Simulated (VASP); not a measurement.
# HfBe (Cmcm) in VASP: single point with PBEsol

Aim: the single point of HfBe with PBEsol.

Everything below comes from runs of VASP 6.6.1. Logs are shortened: lines on timing, memory, paths and dates and some standing lists are left out, and cuts for length are marked.

## 1. The cell of the first run

It takes space group Cmcm (No. 63, orthorhombic). Conventional cell: a = 3.303 Å, b = 10.054 Å, c = 3.729 Å, α = 90.00°, β = 90.00°, γ = 90.00°. Hf (site symmetry m2m) has 7 Be at 2.65 to 2.90 Å and 10 Hf at 3.19 to 3.73 Å within 3.8 Å. Within 3.0 Å of Be (site symmetry m2m) lie 2 Be at 2.22 Å and 7 Hf at 2.65 to 2.90 Å.

## 2. Single point, PBEsol

Input file INCAR:

```
SYSTEM = HfBe
  PREC = Accurate
  ENCUT = 520
  EDIFF = 1E-6
  ISMEAR = 0
  SIGMA = 0.1
  LREAL = .FALSE.
  LASPH = .TRUE.
  NELM = 100
  ALGO = Fast
  ISIF = 2
  LWAVE = .FALSE.
  LCHARG = .FALSE.
  GGA = PS
  NBANDS = 20
```

Input file KPOINTS:

```
Automatic mesh
0
G
  14 14 12
  0 0 0
```

Input file POSCAR:

```
HfBe
1.0
    1.6513735750     -5.0272489300      0.0000000000
    1.6513735750      5.0272489300      0.0000000000
    0.0000000000      0.0000000000      3.7292778600
Hf Be
2 2
Direct
    0.8489582600      0.1510417400      0.7500000000
    0.1510417400      0.8489582600      0.2500000000
    0.5602583300      0.4397416700      0.7500000000
    0.4397416700      0.5602583300      0.2500000000
```

Potentials or basis: VASP PAW PBE potentials, release 64 (Hf_pv, Be).

Run with:

```bash
$ cat potpaw_PBE.64/Hf_pv/POTCAR potpaw_PBE.64/Be/POTCAR > POTCAR
$ mpirun -np 1 vasp_std > vasp.out
```

OUTCAR:

```text
SYSTEM = HfBe
   PREC = Accurate
   ENCUT = 520
   EDIFF = 1E-6
   ISMEAR = 0
   LREAL = .FALSE.
   LASPH = .TRUE.
   NELM = 100
   ISIF = 2
   GGA = PS

 ion  position               nearest neighbor table
   1  0.849  0.151  0.750-   4 2.65   4 2.65   4 2.65   4 2.65   3 2.69   3 2.69   3 2.90   2 3.19
                             2 3.19   2 3.19   2 3.19   2 3.56   2 3.56
   2  0.151  0.849  0.250-   3 2.65   3 2.65   3 2.65   3 2.65   4 2.69   4 2.69   4 2.90   1 3.19
                             1 3.19   1 3.19   1 3.19   1 3.56   1 3.56
   3  0.560  0.440  0.750-   4 2.22   4 2.22   2 2.65   2 2.65   2 2.65   2 2.65   1 2.69   1 2.69
                             1 2.90
   4  0.440  0.560  0.250-   3 2.22   3 2.22   1 2.65   1 2.65   1 2.65   1 2.65   2 2.69   2 2.69
                             2 2.90

  LATTYP: Found a base centered orthorhombic cell.
 ALAT       =     3.3027471500
 B/A-ratio  =     3.0442832598
 C/A-ratio  =     1.1291442217

  Lattice vectors:

 A1 = (   1.6513735750,  -5.0272489300,   0.0000000000)
 A2 = (   1.6513735750,   5.0272489300,   0.0000000000)
 A3 = (   0.0000000000,   0.0000000000,   3.7292778600)

Analysis of symmetry for initial positions (statically):
=====================================================================
 Subroutine PRICEL returns:
 Original cell was already a primitive cell.

 Routine SETGRP: Setting up the symmetry group for a
 base centered orthorhombic supercell.

 Subroutine GETGRP returns: Found  8 space group operations
 (whereof  4 operations were pure point group operations)
 out of a pool of  8 trial point group operations.

The static configuration has the point symmetry C_2h.
 The point group associated with its full space group is D_2h.

Analysis of symmetry for dynamics (positions and initial velocities):
=====================================================================
 Subroutine PRICEL returns:
 Original cell was already a primitive cell.

 Routine SETGRP: Setting up the symmetry group for a
 base centered orthorhombic supercell.

 Subroutine GETGRP returns: Found  8 space group operations
 (whereof  4 operations were pure point group operations)
 out of a pool of  8 trial point group operations.

The dynamic configuration has the point symmetry C_2h.
 The point group associated with its full space group is D_2h.

 Subroutine INISYM returns: Found  8 space group operations
 (whereof  4 operations are pure point group operations),
 and found     1 'primitive' translations

----------------------------------------------------------------------------------------

                                     Primitive cell

  volume of cell :      61.9199

  direct lattice vectors                    reciprocal lattice vectors
     1.651373575 -5.027248930  0.000000000     0.302778249 -0.099457975  0.000000000
     1.651373575  5.027248930  0.000000000     0.302778249  0.099457975  0.000000000
     0.000000000  0.000000000  3.729277860     0.000000000  0.000000000  0.268148429

  length of vectors
     5.291527803  5.291527803  3.729277860     0.318695085  0.318695085  0.268148429

  position of ions in fractional coordinates (direct lattice)
     0.848958260  0.151041740  0.750000000
     0.151041740  0.848958260  0.250000000
     0.560258330  0.439741670  0.750000000
     0.439741670  0.560258330  0.250000000

  ion indices of the primitive-cell ions
   primitive index   ion index
                 1           1
                 2           2
                 3           3
                 4           4

----------------------------------------------------------------------------------------

 KPOINTS: Automatic mesh

Automatic generation of k-mesh.
 Grid dimensions read from file:
 generate k-points for:   14   14   12

 Generating k-lattice:

  Cartesian coordinates                     Fractional coordinates (reciprocal lattice)
     0.021627018 -0.007104141  0.000000000     0.071428571  0.000000000  0.000000000
     0.021627018  0.007104141  0.000000000     0.000000000  0.071428571  0.000000000
     0.000000000  0.000000000  0.022345702     0.000000000  0.000000000  0.083333333

  Length of vectors
     0.022763935  0.022763935  0.022345702

  Shift w.r.t. Gamma in fractional coordinates (k-lattice)
     0.000000000  0.000000000  0.000000000

 Subroutine IBZKPT returns following result:
 ===========================================

 Found    399 irreducible k-points:

 Following reciprocal coordinates:
            Coordinates               Weight
  0.000000  0.000000  0.000000      1.000000
  0.071429  0.000000  0.000000      4.000000
  0.142857  0.000000  0.000000      4.000000
  0.214286  0.000000  0.000000      4.000000
  0.285714  0.000000  0.000000      4.000000
  0.357143  0.000000  0.000000      4.000000
[... 16 lines left out ...]
  0.214286  0.142857  0.000000      4.000000
  0.285714  0.142857  0.000000      4.000000
 [... further k-points ...]
   k-points           NKPTS =    399   k-points in BZ     NKDIM =    399   number of bands    NBANDS=     20
   number of dos      NEDOS =    301   number of ions     NIONS =      4
   total plane-waves  NPLWV =  44800
   dimension x,y,z NGX =    40 NGY =   40 NGZ =   28
   dimension x,y,z NGXF=    80 NGYF=   80 NGZF=   56
   ions per type =               2   2
   NGX,Y,Z   is equivalent  to a cutoff of  12.57, 12.57, 12.48 a.u.
   NGXF,Y,Z  is equivalent  to a cutoff of  25.13, 25.13, 24.96 a.u.
 SYSTEM =  HfBe
   PREC   = accura    normal or accurate (medium, high low for compatibility)
   ISTART =      0    job   : 0-new  1-cont  2-samecut
   ICHARG =      2    charge: 1-file 2-atom 10-const
   ISPIN  =      1    spin polarized calculation?
   LNONCOLLINEAR =      F non collinear calculations
   LSORBIT =      F    spin-orbit coupling
   LASPH  =      T    aspherical Exc in radial PAW
   ENCUT  =  520.0 eV  38.22 Ry    6.18 a.u.   9.84  9.84  6.93*2*pi/ulx,y,z
   NELM   =    100;   NELMIN=  2; NELMDL= -5     # of ELM steps
   EDIFF  = 0.1E-05   stopping-criterion for ELM
   LREAL  =      F    real-space projection
   EDIFFG = 0.1E-04   stopping-criterion for IOM
   NSW    =      0    number of steps for IOM
   IBRION =     -1    ionic relax: 0-MD 1-quasi-New 2-CG
   NFREE  =      0    steps in history (QN), initial steepest desc. (CG)
   ISIF   =      2    stress and relaxation
   ISYM   =      2    0-nonsym 1-usesym 2-fastsym
   POTIM  = 0.5000    time-step for ionic-motion
   TEBEG  =    0.0;   TEEND  =   0.0 temperature during run
   PSTRESS=    0.0 pullay stress
   NELECT =      24.0000    total number of electrons
   NUPDOWN=      -1.0000    fix difference up-down
   EMIN   =  10.00;   EMAX   =-10.00  energy-range for DOS
   EFERMI =   0.00;   METHOD = LEGACY
   ISMEAR =     0;   SIGMA  =   0.10  broadening in eV -4-tet -1-fermi 0-gaus
   EFERMI_NEDOS =   21; number of points for ismear=-14 and -15
   IALGO  =     68    algorithm
   IMIX   =      4    mixing-type and parameters
     AMIX     =   0.40;   BMIX     =  1.00
     AMIX_MAG =   1.60;   BMIX_MAG =  1.00
  volume/ion in A,a.u.               =      15.48       104.46
  Fermi-wavevector in a.u.,A,eV,Ry     =   1.193626  2.255627 19.384820  1.424744
  Thomas-Fermi vector in A             =   2.329636
   LORBIT       =      0    0 simple, 1 ext, 2 COOP (PROOUT), +10 PAW based schemes
   GGA     = PS    functional components
   LHFCALC =     F    Hartree Fock is set to
   AEXX    =    0.0000 exact exchange contribution
   IVDW    =     0    specifies the selected vdW correction
   LEPSILON=     F    determine dielectric tensor
   LRPA    =     F    only Hartree local field effects (RPA)
 non-spin polarized calculation
 RMM-DIIS sequential band-by-band and
 Gauss-broadening in eV      SIGMA  =   0.10
  energy-cutoff  :      520.00
  volume of cell :       61.92
 maximum number of plane-waves:      1686
   NGX = 19   NGY = 19   NGZ = 13

 number of electron      23.9999998 magnetization

 Free energy of the ion-electron system (eV)
  ---------------------------------------------------
  ext. energy  EPLUGINS =         0.00000000
  ---------------------------------------------------
  free energy    TOTEN  =       -29.25970927 eV

  energy without entropy =      -29.23349334  energy(sigma->0) =      -29.24660131

 E-fermi :   4.3585     XC(G=0): -11.1096

 val. band max:        4.3570736709   @ k =   0.2857   0.0000   0.2500
 cond. band min:       4.3598074413   @ k =   0.2143   0.2143   0.3333
 fundamental gap:      0.0027337704
 Fermi energy:         4.3584770303

 k-point     1 :       0.0000    0.0000    0.0000
  band No.  band energies     occupation
      1     -25.8312      2.00000
      2     -25.7449      2.00000
      3     -25.5486      2.00000
      4     -25.5001      2.00000
      5     -25.4770      2.00000
      6     -25.4104      2.00000
[... 12 lines left out ...]
     19       9.0186      0.00000
     20       9.2827      0.00000

 k-point     2 :       0.0714    0.0000    0.0000
  band No.  band energies     occupation
      1     -25.8279      2.00000
      2     -25.7403      2.00000
      3     -25.5731      2.00000
      4     -25.5016      2.00000
      5     -25.4681      2.00000
      6     -25.4251      2.00000
[... 12 lines left out ...]
     19       9.5033      0.00000
     20       9.6016      0.00000

 k-point     3 :       0.1429    0.0000    0.0000
  band No.  band energies     occupation
      1     -25.8195      2.00000
      2     -25.7271      2.00000
      3     -25.6267      2.00000
      4     -25.5063      2.00000
      5     -25.4656      2.00000
      6     -25.4573      2.00000
[... 12 lines left out ...]
     19      10.2350      0.00000
     20      11.1096      0.00000

 k-point     4 :       0.2143    0.0000    0.0000
  band No.  band energies     occupation
      1     -25.8114      2.00000
      2     -25.7066      2.00000
      3     -25.6917      2.00000
      4     -25.5163      2.00000
      5     -25.5146      2.00000
      6     -25.4566      2.00000
[... 12 lines left out ...]
     19      10.3596      0.00000
     20      11.0261      0.00000

 k-point     5 :       0.2857    0.0000    0.0000
  band No.  band energies     occupation
      1     -25.8135      2.00000
      2     -25.7564      2.00000
      3     -25.6807      2.00000
      4     -25.5593      2.00000
      5     -25.5268      2.00000
      6     -25.4639      2.00000
[... 12 lines left out ...]
     19      10.0392      0.00000
     20      11.6813      0.00000

 k-point     6 :       0.3571    0.0000    0.0000
  band No.  band energies     occupation
      1     -25.8325      2.00000
      2     -25.8095      2.00000
      3     -25.6520      2.00000
      4     -25.5775      2.00000
      5     -25.5432      2.00000
      6     -25.4776      2.00000
[... 12 lines left out ...]
     19      10.1247      0.00000
     20      11.3217      0.00000

 k-point     7 :       0.4286    0.0000    0.0000
  band No.  band energies     occupation
      1     -25.8571      2.00000
      2     -25.8436      2.00000
      3     -25.6237      2.00000
      4     -25.5743      2.00000
      5     -25.5631      2.00000
      6     -25.4934      2.00000
[... 12 lines left out ...]
     19      10.5308      0.00000
     20      10.9882      0.00000
[... 277 lines left out ...]
 k-point    20 :      -0.1429    0.0714    0.0000
  band No.  band energies     occupation
      1     -25.8212      2.00000
      2     -25.7378      2.00000
      3     -25.5752      2.00000
      4     -25.5042      2.00000
      5     -25.4749      2.00000
      6     -25.4235      2.00000
[... 12 lines left out ...]
     19       9.7134      0.00000
     20       9.8911      0.00000

 k-point    21 :      -0.0714    0.0714    0.0000
  band No.  band energies     occupation
      1     -25.8278      2.00000
      2     -25.7436      2.00000
      3     -25.5493      2.00000
      4     -25.5014      2.00000
      5     -25.4808      2.00000
      6     -25.4097      2.00000
[... 12 lines left out ...]
     19       9.0451      0.00000
     20       9.4774      0.00000

 k-point    22 :       0.1429    0.1429    0.0000
  band No.  band energies     occupation
      1     -25.8220      2.00000
      2     -25.7517      2.00000
      3     -25.6852      2.00000
      4     -25.5650      2.00000
      5     -25.5222      2.00000
      6     -25.4536      2.00000
[... 12 lines left out ...]
     19      10.1251      0.00000
     20      11.2060      0.00000

 k-point    23 :       0.2143    0.1429    0.0000
  band No.  band energies     occupation
      1     -25.8406      2.00000
      2     -25.8038      2.00000
      3     -25.6581      2.00000
      4     -25.5878      2.00000
      5     -25.5370      2.00000
      6     -25.4642      2.00000
[... 12 lines left out ...]
     19       9.9625      0.00000
     20      11.7034      0.00000

 k-point    24 :       0.2857    0.1429    0.0000
  band No.  band energies     occupation
      1     -25.8642      2.00000
      2     -25.8369      2.00000
      3     -25.6303      2.00000
      4     -25.5860      2.00000
      5     -25.5563      2.00000
      6     -25.4808      2.00000
[... 12 lines left out ...]
     19      10.4157      0.00000
     20      11.4399      0.00000

 [... further k-points ...]
[... 5 lines left out ...]
  --------------------------------------------------------------------------------------
  -------------------------------------------------------------------------------------
  Total       -1.0017585     -1.2349970     -0.8226736      0.0000000      0.0000000      0.0000000
  in kB      -25.9204884    -31.9555312    -21.2866691      0.0000000      0.0000000      0.0000000
  external PRESSURE =     -26.3875629 kB  Pullay stress =       0.0000000 kB

 VOLUME and BASIS-vectors are now :
 -----------------------------------------------------------------------------
  energy-cutoff  :      520.00
  volume of cell :       61.92
      direct lattice vectors                 reciprocal lattice vectors
     1.651373575 -5.027248930  0.000000000     0.302778249 -0.099457975  0.000000000
     1.651373575  5.027248930  0.000000000     0.302778249  0.099457975  0.000000000
     0.000000000  0.000000000  3.729277860     0.000000000  0.000000000  0.268148429

 POSITION                                       TOTAL-FORCE (eV/Angst)
 -----------------------------------------------------------------------------------
      1.65137     -3.50860      2.79696         0.000000      0.136472      0.000000
      1.65137      3.50860      0.93232         0.000000     -0.136472     -0.000000
      1.65137     -0.60587      2.79696         0.000000     -0.060712     -0.000000
      1.65137      0.60587      0.93232         0.000000      0.060712     -0.000000
 -----------------------------------------------------------------------------------
    total drift:                                0.000000      0.000000     -0.000000

  FREE ENERGIE OF THE ION-ELECTRON SYSTEM (eV)
  ---------------------------------------------------
  free  energy   TOTEN  =       -29.2597092721 eV

  energy  without entropy=      -29.2334933421  energy(sigma->0) =      -29.24660131
```

It took 9.9 min on 1 thread of Intel Xeon Platinum 8124M at 3.00GHz (Skylake/Cascade Lake), shared host; peak memory 0.55 GiB.

Results:

```
Free energy            : -29.2597 eV
Pressure               : -2.6 GPa
Largest force          : 0.136 eV/Å
Band gap on the k mesh : zero (bands 12 and 13 overlap by 2.19 eV)
```

Forces on the atoms (eV/Å):
```
Hf   0.000  0.136  0.000
Hf   0.000 -0.136  0.000
Be   0.000 -0.061  0.000
Be   0.000  0.061  0.000
```

Levels at points of the mesh, in eV from the Fermi level:
```tsv
k point	band 8	band 9	band 10	band 11	band 12	band 13	band 14	band 15	band 16	band 17
(0.00, 0.00, 0.00)	-3.65	-1.38	-1.31	-0.43	0.72	1.37	2.47	2.84	3.36	4.27
(0.50, 0.00, 0.00)	-4.23	-2.38	-1.08	-0.55	0.01	0.18	0.47	2.48	3.06	3.87
(0.50, 0.50, 0.00)	-5.73	-1.45	-1.13	-0.41	0.53	1.24	1.92	3.07	3.38	4.96
(0.00, 0.00, 0.50)	-4.98	-1.64	-1.64	-0.36	-0.36	0.74	0.74	3.89	3.89	4.86
(0.50, 0.00, 0.50)	-3.60	-1.82	-1.82	-0.98	-0.98	0.03	0.03	4.61	4.61	5.45
(0.50, 0.50, 0.50)	-4.81	-2.25	-2.25	0.56	0.56	1.63	1.63	3.03	3.03	3.16
```

Caveat: the PAW data sets were made with another functional, which shifts forces and pressure a little; spin-orbit coupling is left out, which moves the levels of the heavy elements.
